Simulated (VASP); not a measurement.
Rb3Sn: single point with PBE

The system is Rb3Sn.

```
Sn Rb
1.0
     0.00000    4.65858    4.65858
     4.65858    0.00000    4.65858
     4.65858    4.65858    0.00000
Sn Rb
1 3
Direct
  0.00000 0.00000 0.00000
  0.50000 0.50000 0.50000
  0.75000 0.75000 0.75000
  0.24893 0.24893 0.25107
```

The cell comes from a database or a generator and needn't be the stable form of this composition.

```
Program             : VASP 6.6.1
Task                : single point
Functional          : PBE
Potentials or basis : VASP PAW PBE potentials, release 64 (Sn_d, Rb_sv)
Cutoff              : 520 eV
k mesh              : 5 × 5 × 5
Occupations         : methfessel-paxton, width 0.2 eV
Spin                : no spin polarisation
```

- Pressure: 0.0 GPa
- Largest force: 0.010 eV/Å
- Band gap on the k mesh: none (metal or under the smearing width)

Forces in eV/Å, atoms in the order of the input:
```
Sn   0.000  0.000 -0.004
Rb   0.000  0.000 -0.004
Rb   0.000  0.000 -0.002
Rb   0.000  0.000  0.010
```

Levels at points of the mesh, in eV from the Fermi level:
```tsv
k point	band 18	band 19	band 20	band 21	band 22	band 23	band 24	band 25
(0.00, 0.00, 0.00)	-6.03	0.01	0.02	0.02	0.07	1.95	1.95	2.95
```

Run time: 5.1 min on 1 thread of Intel(R) Xeon(R) Platinum 8488C (Sapphire Rapids), on a shared host, peak memory 0.44 GiB.
